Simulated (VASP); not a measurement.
# Ti2CN (R-3m) in VASP: single point with r2SCAN

Aim: the single point of Ti2CN with r2SCAN.

All numbers are computed with VASP 6.6.1; they aren't measurements. Logs are shortened: lines on timing, memory, paths and dates and some standing lists are left out, and cuts for length are marked.

### 1 The cell of the first run

The structure is trigonal, space group R-3m (No. 166). The conventional cell has a = 2.961 Å, b = 2.961 Å, c = 14.550 Å, α = 90.00°, β = 90.00°, γ = 120.00°. Ti (site symmetry 3m) has 3 C at 2.09 Å and 3 N at 2.10 Å within 2.8 Å. C (site symmetry -3m) has 6 Ti at 2.09 Å within 2.8 Å. N (site symmetry -3m) has 6 Ti at 2.10 Å within 2.8 Å.

### 2 Single point, r2SCAN (9.21 Å³/atom)

File POSCAR:

```
Ti2CN
1.0
    1.4805255550      0.8547818277      4.8500058621
   -1.4805255550      0.8547818277      4.8500058621
    0.0000000000     -1.7095636554      4.8500058621
Ti C N
2 1 1
Direct
    0.7494423182      0.7494423182      0.7494423182
    0.2505576818      0.2505576818      0.2505576818
    0.0000000000      0.0000000000      0.0000000000
    0.5000000000      0.5000000000      0.5000000000
```

File INCAR.step1:

```
SYSTEM = Ti2CN
  ALGO = Normal
  EDIFF = 1E-4
  ENCUT = 520
  GGA = PE
  ISMEAR = 0
  LASPH = .TRUE.
  LCHARG = .FALSE.
  LREAL = .FALSE.
  LWAVE = .TRUE.
  NBANDS = 24
  NELM = 80
  PREC = Accurate
  SIGMA = 0.1
```

File INCAR.step2:

```
SYSTEM = Ti2CN
  ALGO = Normal
  EDIFF = 1E-6
  ENCUT = 520
  ISIF = 2
  ISMEAR = 0
  ISTART = 1
  LASPH = .TRUE.
  LCHARG = .FALSE.
  LMIXTAU = .TRUE.
  LREAL = .FALSE.
  LWAVE = .FALSE.
  METAGGA = R2SCAN
  NBANDS = 24
  NELM = 80
  PREC = Accurate
  SIGMA = 0.1
```

File KPOINTS:

```
k-points
0
G
  18 18 18
  0 0 0
```

Potentials or basis: VASP PAW PBE potentials, release 64 (Ti_sv, C, N).

Command:

```console
$ cat potpaw_PBE.64/Ti_sv/POTCAR potpaw_PBE.64/C/POTCAR potpaw_PBE.64/N/POTCAR > POTCAR
$ cp INCAR.step1 INCAR
$ mpirun -np 1 vasp_std > vasp.out
$ cp INCAR.step2 INCAR
$ mpirun -np 1 vasp_std > vasp.out
```

OUTCAR:

```text
SYSTEM = Ti2CN
   EDIFF = 1E-6
   ENCUT = 520
   ISIF = 2
   ISMEAR = 0
   ISTART = 1
   LASPH = .TRUE.
   LREAL = .FALSE.
   METAGGA = R2SCAN
   NELM = 80
   PREC = Accurate

 ion  position               nearest neighbor table
   1  0.749  0.749  0.749-   3 2.09   3 2.09   3 2.09   4 2.10   4 2.10   4 2.10
   2  0.251  0.251  0.251-   3 2.09   3 2.09   3 2.09   4 2.10   4 2.10   4 2.10
   3  0.000  0.000  0.000-   1 2.09   2 2.09   1 2.09   1 2.09   2 2.09   2 2.09
   4  0.500  0.500  0.500-   2 2.10   1 2.10   2 2.10   2 2.10   1 2.10   1 2.10

  LATTYP: Found a trigonal (rhomboedric) cell.
 ALAT       =     5.1424862425
 COS(alpha) =     0.8342263367

  Lattice vectors:

 A1 = (   1.4805255550,   0.8547818277,   4.8500058621)
 A2 = (  -1.4805255550,   0.8547818277,   4.8500058621)
 A3 = (   0.0000000000,  -1.7095636554,   4.8500058621)

Analysis of symmetry for initial positions (statically):
=====================================================================
 Subroutine PRICEL returns:
 Original cell was already a primitive cell.

 Routine SETGRP: Setting up the symmetry group for a
 trigonal (rhombohedral) supercell.

 Subroutine GETGRP returns: Found 12 space group operations
 (whereof 12 operations were pure point group operations)
 out of a pool of 12 trial point group operations.

The static configuration has the point symmetry D_3d.

Analysis of symmetry for dynamics (positions and initial velocities):
=====================================================================
 Subroutine PRICEL returns:
 Original cell was already a primitive cell.

 Routine SETGRP: Setting up the symmetry group for a
 trigonal (rhombohedral) supercell.

 Subroutine GETGRP returns: Found 12 space group operations
 (whereof 12 operations were pure point group operations)
 out of a pool of 12 trial point group operations.

The dynamic configuration has the point symmetry D_3d.

 Subroutine INISYM returns: Found 12 space group operations
 (whereof 12 operations are pure point group operations),
 and found     1 'primitive' translations

----------------------------------------------------------------------------------------

                                     Primitive cell

  volume of cell :      36.8269

  direct lattice vectors                    reciprocal lattice vectors
     1.480525555  0.854781828  4.850005862     0.337717913  0.194981528  0.068728439
    -1.480525555  0.854781828  4.850005862    -0.337717913  0.194981528  0.068728439
     0.000000000 -1.709563655  4.850005862     0.000000000 -0.389963056  0.068728439

  length of vectors
     5.142486243  5.142486243  5.142486242     0.395973210  0.395973210  0.395973210

  position of ions in fractional coordinates (direct lattice)
     0.749442318  0.749442318  0.749442318
     0.250557682  0.250557682  0.250557682
     0.000000000  0.000000000  0.000000000
     0.500000000  0.500000000  0.500000000

  ion indices of the primitive-cell ions
   primitive index   ion index
                 1           1
                 2           2
                 3           3
                 4           4

----------------------------------------------------------------------------------------

 KPOINTS: k-points

Automatic generation of k-mesh.
 Grid dimensions read from file:
 generate k-points for:   18   18   18

 Generating k-lattice:

  Cartesian coordinates                     Fractional coordinates (reciprocal lattice)
     0.018762106  0.010832307  0.003818247     0.055555556  0.000000000  0.000000000
    -0.018762106  0.010832307  0.003818247     0.000000000  0.055555556  0.000000000
     0.000000000 -0.021664614  0.003818247     0.000000000  0.000000000  0.055555556

  Length of vectors
     0.021998512  0.021998512  0.021998512

  Shift w.r.t. Gamma in fractional coordinates (k-lattice)
     0.000000000  0.000000000  0.000000000

 Subroutine IBZKPT returns following result:
 ===========================================

 Found    580 irreducible k-points:

 Following reciprocal coordinates:
            Coordinates               Weight
  0.000000  0.000000  0.000000      1.000000
  0.055556  0.000000  0.000000      6.000000
  0.111111  0.000000  0.000000      6.000000
  0.166667 -0.000000  0.000000      6.000000
  0.222222  0.000000  0.000000      6.000000
  0.277778  0.000000  0.000000      6.000000
[... 16 lines left out ...]
 -0.277778  0.055556 -0.000000     12.000000
 -0.222222  0.055556 -0.000000     12.000000
 [... further k-points ...]
   k-points           NKPTS =    580   k-points in BZ     NKDIM =    580   number of bands    NBANDS=     24
   number of dos      NEDOS =    301   number of ions     NIONS =      4
   total plane-waves  NPLWV =  64000
   dimension x,y,z NGX =    40 NGY =   40 NGZ =   40
   dimension x,y,z NGXF=    80 NGYF=   80 NGZF=   80
   ions per type =               2   1   1
   NGX,Y,Z   is equivalent  to a cutoff of  12.93, 12.93, 12.93 a.u.
   NGXF,Y,Z  is equivalent  to a cutoff of  25.86, 25.86, 25.86 a.u.
 SYSTEM =  Ti2CN
   PREC   = accura    normal or accurate (medium, high low for compatibility)
   ISTART =      1    job   : 0-new  1-cont  2-samecut
   ICHARG =      0    charge: 1-file 2-atom 10-const
   ISPIN  =      1    spin polarized calculation?
   LNONCOLLINEAR =      F non collinear calculations
   LSORBIT =      F    spin-orbit coupling
   LASPH  =      T    aspherical Exc in radial PAW
   ENCUT  =  520.0 eV  38.22 Ry    6.18 a.u.   9.56  9.56  9.56*2*pi/ulx,y,z
   NELM   =     80;   NELMIN=  2; NELMDL=  0     # of ELM steps
   EDIFF  = 0.1E-05   stopping-criterion for ELM
   LREAL  =      F    real-space projection
   EDIFFG = 0.1E-04   stopping-criterion for IOM
   NSW    =      0    number of steps for IOM
   IBRION =     -1    ionic relax: 0-MD 1-quasi-New 2-CG
   NFREE  =      0    steps in history (QN), initial steepest desc. (CG)
   ISIF   =      2    stress and relaxation
   ISYM   =      2    0-nonsym 1-usesym 2-fastsym
   POTIM  = 0.5000    time-step for ionic-motion
   TEBEG  =    0.0;   TEEND  =   0.0 temperature during run
   PSTRESS=    0.0 pullay stress
   NELECT =      33.0000    total number of electrons
   NUPDOWN=      -1.0000    fix difference up-down
   EMIN   =  10.00;   EMAX   =-10.00  energy-range for DOS
   EFERMI =   0.00;   METHOD = LEGACY
   ISMEAR =     0;   SIGMA  =   0.10  broadening in eV -4-tet -1-fermi 0-gaus
   EFERMI_NEDOS =   21; number of points for ismear=-14 and -15
   IALGO  =     38    algorithm
   IMIX   =      4    mixing-type and parameters
     AMIX     =   0.40;   BMIX     =  1.00
     AMIX_MAG =   1.60;   BMIX_MAG =  1.00
  volume/ion in A,a.u.               =       9.21        62.13
  Fermi-wavevector in a.u.,A,eV,Ry     =   1.578306  2.982566 33.892796  2.491050
  Thomas-Fermi vector in A             =   2.678857
   LORBIT       =      0    0 simple, 1 ext, 2 COOP (PROOUT), +10 PAW based schemes
   METAGGA = R2SCAN    functional components
   LHFCALC =     F    Hartree Fock is set to
   AEXX    =    0.0000 exact exchange contribution
   IVDW    =     0    specifies the selected vdW correction
   LEPSILON=     F    determine dielectric tensor
   LRPA    =     F    only Hartree local field effects (RPA)
 non-spin polarized calculation
 Gauss-broadening in eV      SIGMA  =   0.10
  energy-cutoff  :      520.00
  volume of cell :       36.83
 maximum number of plane-waves:      1026
   NGX = 19   NGY = 19   NGZ = 19

 number of electron      33.0000002 magnetization

 Free energy of the ion-electron system (eV)
  ---------------------------------------------------
  ext. energy  EPLUGINS =         0.00000000
  ---------------------------------------------------
  free energy    TOTEN  =       -50.88268785 eV

  energy without entropy =      -50.87691549  energy(sigma->0) =      -50.87980167

 E-fermi :  11.6294     XC(G=0): -14.1329

 val. band max:       11.6284552096   @ k =   0.4444   0.0000   0.0000
 cond. band min:      11.6341396367   @ k =  -0.3333   0.5000   0.3333
 fundamental gap:      0.0056844271
 Fermi energy:        11.6294152636

 k-point     1 :       0.0000    0.0000    0.0000
  band No.  band energies     occupation
      1     -48.1697      2.00000
      2     -48.0550      2.00000
      3     -23.8191      2.00000
      4     -23.1357      2.00000
      5     -23.1357      2.00000
      6     -23.0808      2.00000
[... 16 lines left out ...]
     23      14.0745      0.00000
     24      15.3537      0.00000

 k-point     2 :       0.0556    0.0000    0.0000
  band No.  band energies     occupation
      1     -48.1665      2.00000
      2     -48.0536      2.00000
      3     -23.8098      2.00000
      4     -23.1517      2.00000
      5     -23.1390      2.00000
      6     -23.0937      2.00000
[... 16 lines left out ...]
     23      14.0572      0.00000
     24      15.3276      0.00000

 k-point     3 :       0.1111    0.0000    0.0000
  band No.  band energies     occupation
      1     -48.1572      2.00000
      2     -48.0495      2.00000
      3     -23.7827      2.00000
      4     -23.1977      2.00000
      5     -23.1483      2.00000
      6     -23.1473      2.00000
[... 16 lines left out ...]
     23      14.1496      0.00000
     24      15.3093      0.00000

 k-point     4 :       0.1667   -0.0000    0.0000
  band No.  band energies     occupation
      1     -48.1428      2.00000
      2     -48.0435      2.00000
      3     -23.7396      2.00000
      4     -23.2678      2.00000
      5     -23.2284      2.00000
      6     -23.1624      2.00000
[... 16 lines left out ...]
     23      14.6601      0.00000
     24      15.6104      0.00000

 k-point     5 :       0.2222    0.0000    0.0000
  band No.  band energies     occupation
      1     -48.1245      2.00000
      2     -48.0367      2.00000
      3     -23.6834      2.00000
      4     -23.3533      2.00000
      5     -23.3258      2.00000
      6     -23.1793      2.00000
[... 451 lines left out ...]
 k-point    22 :      -0.3333    0.0556   -0.0000
  band No.  band energies     occupation
      1     -48.0735      2.00000
      2     -48.0229      2.00000
      3     -23.5696      2.00000
      4     -23.5565      2.00000
      5     -23.5136      2.00000
      6     -23.2339      2.00000
[... 16 lines left out ...]
     23      15.6804      0.00000
     24      16.5250      0.00000

 k-point    23 :      -0.2778    0.0556   -0.0000
  band No.  band energies     occupation
      1     -48.0933      2.00000
      2     -48.0260      2.00000
      3     -23.5856      2.00000
      4     -23.4860      2.00000
      5     -23.4802      2.00000
      6     -23.2193      2.00000
[... 16 lines left out ...]
     23      15.3164      0.00000
     24      16.5135      0.00000

 k-point    24 :      -0.2222    0.0556   -0.0000
  band No.  band energies     occupation
      1     -48.1138      2.00000
      2     -48.0317      2.00000
      3     -23.6526      2.00000
      4     -23.3960      2.00000
      5     -23.3881      2.00000
      6     -23.2010      2.00000
[... 16 lines left out ...]
     23      14.8508      0.00000
     24      16.5994      0.00000

 [... further k-points ...]
[... 5 lines left out ...]
  --------------------------------------------------------------------------------------
  -------------------------------------------------------------------------------------
  Total        4.8392357      4.8392357      4.8377711      0.0000000     -0.0000000      0.0000000
  in kB      210.5342016    210.5342016    210.4704814      0.0000000     -0.0000000      0.0000000
  external PRESSURE =     210.5129615 kB  Pullay stress =       0.0000000 kB

 VOLUME and BASIS-vectors are now :
 -----------------------------------------------------------------------------
  energy-cutoff  :      520.00
  volume of cell :       36.83
      direct lattice vectors                 reciprocal lattice vectors
     1.480525555  0.854781828  4.850005862     0.337717913  0.194981528  0.068728439
    -1.480525555  0.854781828  4.850005862    -0.337717913  0.194981528  0.068728439
     0.000000000 -1.709563655  4.850005862     0.000000000 -0.389963056  0.068728439

 POSITION                                       TOTAL-FORCE (eV/Angst)
 -----------------------------------------------------------------------------------
      0.00000      0.00000     10.90440         0.000000     -0.000000     -0.007106
      0.00000      0.00000      3.64562         0.000000      0.000000      0.007106
      0.00000      0.00000      0.00000         0.000000     -0.000000      0.000000
      0.00000      0.00000      7.27501         0.000000     -0.000000      0.000000
 -----------------------------------------------------------------------------------
    total drift:                                0.000000      0.000000     -0.000000

  FREE ENERGIE OF THE ION-ELECTRON SYSTEM (eV)
  ---------------------------------------------------
  free  energy   TOTEN  =       -50.8826878468 eV

  energy  without entropy=      -50.8769154923  energy(sigma->0) =      -50.87980167
```

Wall time 35 min (1 thread of Intel Xeon 6975P-C (Granite Rapids), shared host); peak memory 0.65 GiB.

Results:

```
Free energy            : -50.8827 eV
Pressure               : 21.1 GPa
Largest force          : 0.007 eV/Å
Band gap on the k mesh : zero (an odd number of electrons rules out a gap without spin polarisation)
```

Forces on the atoms (eV/Å):
```
Ti   0.000  0.000 -0.007
Ti   0.000  0.000  0.007
C    0.000  0.000  0.000
N    0.000  0.000  0.000
```

Levels at points of the mesh, in eV from the Fermi level:
| k point | band 13 | band 14 | band 15 | band 16 | band 17 | band 18 | band 19 | band 20 | band 21 | band 22 |
| --- | --- | --- | --- | --- | --- | --- | --- | --- | --- | --- |
| (0.00, 0.00, 0.00) | -5.18 | -0.70 | -0.47 | -0.47 | -0.16 | -0.13 | -0.13 | 1.00 | 1.00 | 2.45 |
| (0.50, 0.00, 0.00) | -5.39 | -4.72 | -4.19 | -3.05 | 0.06 | 0.73 | 2.74 | 2.75 | 3.10 | 3.57 |
| (0.50, 0.50, 0.00) | -5.25 | -4.57 | -2.79 | -2.04 | -1.86 | 2.15 | 2.43 | 2.45 | 3.16 | 3.16 |
| (0.50, 0.50, 0.50) | -4.45 | -4.45 | -2.91 | -2.91 | 1.00 | 1.00 | 1.16 | 1.16 | 1.40 | 1.99 |

Caveat: the cell stands under pressure; the PAW data sets were made with another functional, which shifts forces and pressure a little.
